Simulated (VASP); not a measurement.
Input of a VASP 6.6.1 run:

File INCAR:

```
SYSTEM = ScGe
PREC = Accurate
ENCUT = 500
EDIFF = 1E-6
ISMEAR = 0
SIGMA = 0.02
LREAL = .FALSE.
LASPH = .TRUE.
NELM = 80
ALGO = Normal
ISIF = 2
LWAVE = .FALSE.
LCHARG = .FALSE.
GGA = PE
NBANDS = 33
```

Contents of KPOINTS:

```
regular mesh
0
G
  3 3 3
  0 0 0
```

The input POSCAR:

```
ScGe
1.0
    2.0048454203     -5.0508365081      0.0000000000
    2.0048454203      5.0508365081      0.0000000000
    0.0000000000      0.0000000000      3.7749544100
Ge Sc
2 2
Direct
    0.4104928300      0.5895071700      0.7500000000
    0.5895071700      0.4104928300      0.2500000000
    0.1369907300      0.8630092700      0.7500000000
    0.8630092700      0.1369907300      0.2500000000
```

Potentials or basis: VASP PAW PBE potentials, release 64 (Ge_d_GW, Sc_sv_GW).

Command:

```console
$ cat potpaw_PBE.64/Ge_d_GW/POTCAR potpaw_PBE.64/Sc_sv_GW/POTCAR > POTCAR
$ mpirun -np 1 vasp_std > vasp.out
```

Predict the largest force.

0.108 eV/Å.

Predict the pressure.

0.2 GPa.

Predict the band gap on the k mesh.

none (metal or under the smearing width).

Forces in eV/Å, atoms in the order of the input:
```
Ge   0.000 -0.026  0.000
Ge   0.000  0.026  0.000
Sc   0.000 -0.108  0.000
Sc   0.000  0.108  0.000
```

Caveat: the k mesh is coarse (spacing up to 0.56 Å⁻¹), so the values aren't converged.

Time and hardware: the PBE single point behind this (4 atoms in its input) needed 28 s of wall time on one MPI rank of Intel Xeon Platinum 8488C (Sapphire Rapids). The host was shared with other jobs, which can slow a run.
